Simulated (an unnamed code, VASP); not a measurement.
# Cross-check of AlAs between VASP and the unnamed code

One calculation is typed for both programs; each brings its own data sets and cutoff. How far apart do they land? The cell is a member of a volume series, scaled by 0.985 from a relaxed one, so a pressure remains. Other levels of theory on this material are compared in a session of their own.

Main program and level: unnamed code; plane waves, with VASP 6.6.1 beside it; single point at PBE and single point at RPBE.

## 1. Starting point

It takes space group F-43m (No. 216, cubic). Conventional cell: a = 5.704 Å, b = 5.704 Å, c = 5.704 Å, α = 90.00°, β = 90.00°, γ = 90.00°. Nearest to As lie 4 Al at 2.47 Å. Al has 4 As at 2.47 Å nearest. Farther neighbours are not listed.

## 2. The unnamed code: single point, PBE, volume scaled by 0.985

The unnamed code runs on its default PAW (the set named soft_2) files.

A single point gives forces, pressure and levels at one fixed geometry, so differences don't come from the geometry; what else differs is listed under the comparison.

Contents of input.yaml:

```yaml
crystal:
  lattice:
    - [0.0, 2.85196366, 2.85196366]
    - [2.85196366, 0.0, 2.85196366]
    - [2.85196366, 2.85196366, 0.0]
  atoms:
    - { symbol: As, position: [0.75, 0.75, 0.75] }
    - { symbol: Al, position: [0.0, 0.0, 0.0] }
hamiltonian:
  xc: pbe
  pseudopotentials: { kind: paw }
kpoints:
  mp_grid: { grid: [6, 6, 6] }
scf:
  occupations: { method: gaussian, width: 0.03 }
  n_extra_bands: 4
output:
  forces: true
  stress: true
  eigenvalues: true
```

Run with:

```
> dft run input.yaml --threads 2 --pin off --max-ram 4608MiB --backend cpu --events-out ev --progress --plain --runs-dir out
```

Numbers of over 12 decimals in the logs are rounded to 6 here.

Log:

```text
scf.n_extra_bands = 4 over 9 filled bands (N_el = 18.0): the run solves 13 bands
Engine: dft, aarch64-unknown-linux-gnu
Pseudopotentials: kind: paw
Pseudopotential: As, paw, valence charge 15, recommended cutoff 420 eV (normal), As.paw
Pseudopotential: Al, paw, valence charge 3, recommended cutoff 420 eV (normal), Al.paw
Functional definition: PBE
  parameter kappa = 0.804
  parameter beta = 0.066725
  exchange = pbe_x(kappa = kappa, mu = beta*pi^2/3)
  correlation = pbe_c(beta = beta)
Crystal: 2 atoms, lattice volume = 46.394 Å³
Basis set: ecut = 420 eV, 893 PW (Γ), exchange–correlation on 54×54×54 points (8 copies of the dense FFT grid, shifted against one another)
Bands: 13, of which v1, the nominal top of the filled ones, is band 9 counted from 1 (8 counted from 0)
Symmetry: 24 space group operations
Space group: F-43m (ITA 216), of the structure as read, at distance tolerance 3.6e-5 Å
k-points: 16 of 216 (time reversal used)
Non-local potential: As, projectors of the file, l = 0: 2, l = 1: 2, l = 2: 3, l = 3: 1
Non-local potential: Al, projectors of the file, l = 0: 2, l = 1: 2, l = 2: 1
PAW form: soft (Blöchl's): semilocal exchange-correlation on the pseudo side does not see the compensation charge
PAW one-centre angular grid: As, 590 points (default); XC on 64 Gauss nodes
PAW one-centre angular grid: Al, 110 points (default); XC on 64 Gauss nodes
Initial density: superposition of atomic densities (neutral atoms: chi_scale 0, normalization atom), corrected by the library's trained network
Initial wavefunctions: pseudopotential atomic-orbital guess
Functional: x = pbe(κ = 0.804, μ = 0.219515), c = pbe(β = 0.066725)
SCF iter   1: F=—  HF=-5394.603088 eV  |F-HF|=—  |Δ(HF+E_count)|=         —  Δρ=1.50e-3  dr2=1.92e-3  ethr=1.77e-3  ⟨swp⟩=5.9  Hψ=1269  notcnv=0
preconditioner: auto → none  [insulator: Δε(μ)=1.457 eV  Ē_g=9.785 eV  σ=0.030 eV  W_gap=1.00  n_scr=14 (ndim 8)  ℏωp=15.4 eV  f_vac=0.007  D(μ)=0.00/eV (n_scr^D=0)  ε∞_Penn≈3.5]
SCF iter   2: F=—  HF=-5394.602476 eV  |F-HF|=—  |Δ(HF+E_count)|=   6.12e-4  Δρ=4.51e-4  dr2=9.38e-5  ethr=1.07e-5  ⟨swp⟩=2.1  Hψ=445  notcnv=0
SCF iter   3: F=—  HF=-5394.602468 eV  |F-HF|=—  |Δ(HF+E_count)|=   8.11e-6  Δρ=1.77e-4  dr2=1.01e-5  ethr=5.21e-7  ⟨swp⟩=2.1  Hψ=266  notcnv=0
SCF iter   4: F=—  HF=-5394.602479 eV  |F-HF|=—  |Δ(HF+E_count)|=   1.04e-5  Δρ=2.11e-5  dr2=1.52e-7  ethr=5.62e-8  ⟨swp⟩=2.0  Hψ=272  notcnv=0
iter 5 did not close the SCF: its close was put off for the readings that it lacked (scf_convergence_deferred on its scf_iter line)
SCF iter   5: F=-5394.602479 eV  HF=-5394.602479 eV  |F-HF|=5.20e-10  |Δ(HF+E_count)|=   4.78e-9  Δρ=8.71e-6  dr2=2.50e-8  ethr=8.43e-10  ⟨swp⟩=2.0  Hψ=352  notcnv=0
SCF iter   6: F=-5394.602479 eV  HF=-5394.602479 eV  |F-HF|=4.17e-10  |Δ(HF+E_count)|=   1.54e-8  Δρ=2.00e-6  dr2=1.41e-9  ethr=1.39e-10  ⟨swp⟩=2.0  Hψ=668  notcnv=0
SCF 1 converged in 6 iterations: F = -5394.602479 eV  dr2 = 1.41e-9
  greatest PAW one-centre occupation: 0.999 electrons in one spin orbital (limit 2), on the As atom at site 0 (counted from 0), in its partial waves of l = 2
SCF converged after 6 iterations
Free energy (F): -5394.602479 eV
Harris-Foulkes:  -5394.602479 eV  (|F-HF|=4.17e-10)
Internal energy: -5394.602479 eV  (E = F + TS)
E sigma→0 (E₀):  -5394.602479 eV
Fermi energy:    6.865510 eV
--- Per-component energies (eV) ---
  E_band       = -270.172125
  E_kinetic    = 126.199791
  E_local      = -2131.337023  (includes V_loc(G=0)·N_el)
  E_nonlocal   = -660.011281
  E_hartree    = 1137.757197
  E_xc         = -118.815004
  E_vxc        = -108.068941  (∫ρ·V_xc dr)
  E_paw        = -2303.071444  (= ΣΔE_a)
  E_vpaw       = 227.532229  (= ΣTr[D̂ρ^β])
  E_aug_tail   = 0.000007  (compensation charges beyond the density's cutoff)
  E_ewald      = -1445.324721
  E_smearing   = -0.000000  (= −TS)
  E_closure    = -0.000000  (closes the sum)
  Σ components = -5394.602479   (vs F -5394.602479, Δ=0.00e0)
--- Forces (eV/Å), atoms counted from 1 ---
  atom   1  As     0.00000000    -0.00000000    -0.00000000
  atom   2  Al    -0.00000000     0.00000000    -0.00000000
  max |Σ_I F_I| component: 2.06e-16 eV/Å
--- Stress (GPa, compression-positive) ---
        0.901348       0.000000       0.000000
        0.000000       0.901348       0.000000
        0.000000       0.000000       0.901348
  P = ⅓ Tr σ = 0.9013 GPa (9.013 kbar)
--- Band table (eV; the first three rows and the last of 16) ---
  k-point 0: bands = [... 5 lower, -5.6122, 6.1256, 6.1256, 6.1256, 7.9995, 10.3857, 10.3857, 10.3857]
  k-point 1: bands = [... 5 lower, -5.3523, 4.0454, 5.8695, 5.8695, 8.8340, 10.8129, 10.8129, 11.2232]
  k-point 2: bands = [... 5 lower, -4.6981, 1.7080, 5.4780, 5.4780, 8.4102, 10.9659, 10.9659, 13.5168]
  k-point 15: bands = [... 5 lower, -3.6984, 1.0085, 3.2734, 3.5152, 9.3010, 10.2024, 13.1569, 13.8554]
```

Elapsed: 1.2 s, on 2 threads of Arm Neoverse N1, shared host; peak memory 0.26 GiB; 1.9 s of CPU time.

In the SCF lines HF is the Harris–Foulkes energy and dr2 the Hartree energy of the density residual, in eV; the loop may stop once dr2 is under the threshold and the program's other checks hold. Hψ counts applications of the Hamiltonian.

The run ends at a pressure of 0.90 GPa.

## 3. VASP: single point, PBE, volume scaled by 0.985

The same cell, functional, mesh and smearing now go to VASP, with its own data sets and cutoff.

Lines of VASP's logs that name or quote its potential files are left out.

The input asks for a relaxation, which ended at its first step since no free force or stress exceeded the threshold; so it serves as a single point.

Contents of INCAR:

```
SYSTEM = AlAs
PREC = Accurate
ENCUT = 450
EDIFF = 1E-06
NELM = 100
ISMEAR = 0
SIGMA = 0.03
LREAL = .FALSE.
ALGO = Normal
GGA = PE
NBANDS = 10
LORBIT = 11
LWAVE = .FALSE.
LCHARG = .FALSE.
KPAR = 8
IBRION = 2
NSW = 30
ISIF = 4
EDIFFG = -0.01
```

Contents of POSCAR:

```
AlAs
1.0
    0.0000000000      2.8519636575      2.8519636575
    2.8519636575      0.0000000000      2.8519636575
    2.8519636575      2.8519636575      0.0000000000
As Al
1 1
Direct
    0.7500000000      0.7500000000      0.7500000000
    0.0000000000      0.0000000000      0.0000000000
```

Contents of KPOINTS:

```
Automatic mesh
0
Gamma
6 6 6
0 0 0
```

Potentials, in the order of the species: As and Al (PBE family, release 64).

Run with:

```
> mpirun -np 8 vasp_std
```

Log:

```text
[banner, memory and clock lines left out]
running    8 mpi-ranks, on    1 nodes
 distrk:  each k-point on    1 cores,    8 groups
 distr:  one band on    1 cores,    1 groups

 POSCAR found type information on POSCAR AsAl
 POSCAR found :  2 types and       2 ions
|                                                                             |
|           W    W    AA    RRRRR   N    N  II  N    N   GGGG   !!!           |
|           W    W   A  A   R    R  NN   N  II  NN   N  G    G  !!!           |
|           W    W  A    A  R    R  N N  N  II  N N  N  G       !!!           |
|           W WW W  AAAAAA  RRRRR   N  N N  II  N  N N  G  GGG   !            |
|           WW  WW  A    A  R   R   N   NN  II  N   NN  G    G                |
|           W    W  A    A  R    R  N    N  II  N    N   GGGG   !!!           |
|                                                                             |
|     For optimal performance we recommend to set                             |
|       NCORE = 2 up to number-of-cores-per-socket                            |
|     NCORE specifies how many cores store one orbital (NPAR=cpu/NCORE).      |
|     This setting can greatly improve the performance of VASP for DFT.       |
|     The default, NCORE=1 might be grossly inefficient on modern             |
|     multi-core architectures or massively parallel machines. Do your        |
|     Unfortunately you need to use the default for GW and RPA                |
|     calculations (for HF NCORE is supported but not extensively tested      |
|     yet).                                                                   |
|                                                                             |

 LDA part: xc-table for (Slater+PW92), standard interpolation
 POSCAR, INCAR and KPOINTS ok, starting setup
 FFT: planning ... GRIDC
 FFT: planning ... GRID_SOFT
 FFT: planning ... GRID
 WAVECAR not read
 entering main loop
       N       E                     dE             d eps       ncg     rms          rms(c)
DAV:   1     0.114330780580E+02    0.11433E+02   -0.26641E+03   320   0.519E+02
DAV:   2    -0.872431326563E+01   -0.20157E+02   -0.19625E+02   424   0.814E+01
DAV:   3    -0.959110971393E+01   -0.86680E+00   -0.86526E+00   428   0.177E+01
DAV:   4    -0.959569730807E+01   -0.45876E-02   -0.45874E-02   378   0.144E+00
DAV:   5    -0.959575415229E+01   -0.56844E-04   -0.56843E-04   396   0.166E-01    0.316E+00
DAV:   6    -0.940517975975E+01    0.19057E+00   -0.35774E-01   348   0.232E+00    0.183E+00
DAV:   7    -0.937334738613E+01    0.31832E-01   -0.17097E-01   366   0.174E+00    0.675E-01
DAV:   8    -0.937399735933E+01   -0.64997E-03   -0.11630E-02   344   0.541E-01    0.111E-01
DAV:   9    -0.937412039754E+01   -0.12304E-03   -0.41501E-04   396   0.125E-01    0.638E-02
DAV:  10    -0.937426474086E+01   -0.14434E-03   -0.21378E-04   356   0.837E-02    0.866E-03
DAV:  11    -0.937426638183E+01   -0.16410E-05   -0.24863E-05   376   0.210E-02    0.683E-03
DAV:  12    -0.937426633430E+01    0.47532E-07   -0.15499E-06   348   0.726E-03
   1 F= -.93742663E+01 E0= -.93742663E+01  d E =-.937427E+01
 curvature:   0.00 expect dE= 0.000E+00 dE for cont linesearch  0.000E+00
 trial: gam= 0.00000 g(F)=  0.292E-46 g(S)=  0.246E-33 ort = 0.000E+00 (trialstep = 0.100E+01)
 search vector abs. value=  0.100E-09
 reached required accuracy - stopping structural energy minimisation
```

Parts of OUTCAR (step 3):

```text
ion  position               nearest neighbor table
   1  0.750  0.750  0.750-   2 2.47   2 2.47   2 2.47   2 2.47
   2  0.000  0.000  0.000-   1 2.47   1 2.47   1 2.47   1 2.47

  LATTYP: Found a face centered cubic cell.
 ALAT       =     5.7039273150

 Subroutine GETGRP returns: Found 24 space group operations
 (whereof 24 operations were pure point group operations)

The static configuration has the point symmetry T_d .

 Found     16 irreducible k-points:

   k-points           NKPTS =     16   k-points in BZ     NKDIM =     16   number of bands    NBANDS=     10

   dimension x,y,z NGX =    28 NGY =   28 NGZ =   28
   dimension x,y,z NGXF=    56 NGYF=   56 NGZF=   56

   ENCUT  =  450.0 eV  33.07 Ry    5.75 a.u.   6.98  6.98  6.98*2*pi/ulx,y,z

   NELECT =       8.0000    total number of electrons

 k-points in reciprocal lattice and weights: Automatic mesh
   0.00000000  0.00000000  0.00000000       0.005
   0.16666667  0.00000000  0.00000000       0.037
   0.33333333  0.00000000  0.00000000       0.037
   0.50000000  0.00000000  0.00000000       0.019
   0.16666667  0.16666667  0.00000000       0.028
   0.33333333  0.16666667  0.00000000       0.111
   0.50000000  0.16666667  0.00000000       0.111
  -0.33333333  0.16666667  0.00000000       0.111
  -0.16666667  0.16666667  0.00000000       0.056
[...]
-0.33333333  0.33333333  0.16666667       0.111
  -0.33333333  0.50000000  0.16666667       0.056

 average (electrostatic) potential at core
       1 -49.7602       2 -76.4110

 E-fermi :   3.8809

 k-point     1 :       0.0000    0.0000    0.0000
  band No.  band energies     occupation
      1      -8.0361      2.00000
      2       3.7034      2.00000
      3       3.7034      2.00000
      4       3.7034      2.00000
      5       5.5829      0.00000
      6       7.9471      0.00000
      7       7.9471      0.00000
      8       7.9471      0.00000
      9      12.4500      0.00000
    ...

 k-point     2 :       0.1667    0.0000    0.0000
  band No.  band energies     occupation
      1      -7.7756      2.00000
      2       1.6195      2.00000
      3       3.4457      2.00000
      4       3.4457      2.00000
      5       6.4088      0.00000
      6       8.3758      0.00000
      7       8.3758      0.00000
      8       8.7955      0.00000
      9      11.9021      0.00000
    ...

 k-point     3 :       0.3333    0.0000    0.0000
  band No.  band energies     occupation
      1      -7.1194      2.00000
      2      -0.7236      2.00000
      3       3.0523      2.00000
      4       3.0523      2.00000
      5       5.9816      0.00000
      6       8.5308      0.00000
      7       8.5308      0.00000
      8      11.0933      0.00000
      9      12.6836      0.00000
    ...

  Total        0.3106467      0.3106467      0.3106467     -0.0000000     -0.0000000     -0.0000000
  in kB       10.7279162     10.7279162     10.7279162     -0.0000000     -0.0000000     -0.0000000
  external PRESSURE =      10.7279162 kB  Pullay stress =       0.0000000 kB

  energy-cutoff  :      450.00
  volume of cell :       46.39
      direct lattice vectors                 reciprocal lattice vectors
     0.000000000  2.851963657  2.851963657    -0.175317802  0.175317802  0.175317802
     2.851963657  0.000000000  2.851963657     0.175317802 -0.175317802  0.175317802
     2.851963657  2.851963657  0.000000000     0.175317802  0.175317802 -0.175317802

 POSITION                                       TOTAL-FORCE (eV/Angst)
 -----------------------------------------------------------------------------------
      4.27795      4.27795      4.27795        -0.000000     -0.000000     -0.000000
      0.00000      0.00000      0.00000         0.000000      0.000000      0.000000
 -----------------------------------------------------------------------------------
    total drift:                                0.000000      0.000000      0.000000

  FREE ENERGIE OF THE ION-ELECTRON SYSTEM (eV)
  ---------------------------------------------------
  free  energy   TOTEN  =        -9.3742663343 eV

  energy  without entropy=       -9.3742663343  energy(sigma->0) =       -9.37426633

 reached required accuracy - stopping structural energy minimisation

 total charge
# of ion       s       p       d       tot
------------------------------------------
    1        1.192   1.672   0.023   2.887
    2        0.403   0.362   0.000   0.764
--------------------------------------------------
tot          1.595   2.033   0.023   3.652

[... 3 further parts left out ...]
```

CONTCAR:

```
AlAs
   1.00000000000000
     0.0000000000000000    2.8519636574999998    2.8519636574999998
     2.8519636574999998    0.0000000000000000    2.8519636574999998
     2.8519636574999998    2.8519636574999998    0.0000000000000000
  As              Al
     1     1
Direct
     0.7500000000000000    0.7500000000000000    0.7500000000000000
     0.0000000000000000    0.0000000000000000    0.0000000000000000
```

## 4. Comparison

Known differences besides the potentials themselves: the data sets hold 18 valence electrons in the unnamed code (default PAW (the set named soft_2) files) and 8 in VASP; the cutoff is 420 eV in the unnamed code and 450 eV in VASP; VASP leaves aspherical gradient terms in its spheres out (LASPH is not set), the unnamed code keeps them. Total energies have different zeros and are not compared.

Both answers:

```csv
quantity,unnamed code,VASP,difference
pressure (GPa),0.90,1.07,-0.17
gap on the k mesh (eV),1.480,1.470,+0.010
```

A gap on the mesh is an upper bound, since the band edges may lie between its points.

[end of part 1 of 2]

[Lines on the potential files, build, host, timing and source positions are cut from VASP's logs without a mark.]

[Logs are printed without paths, hosts, clocks, repeated set-up lines and the standing remarks that a program may print on its own settings, such as how far it seeks lower states.]

[Hosts, paths, dates, database ids (printed as entryN), source tags and the programs' standing remarks are cut or masked in the printed files.]
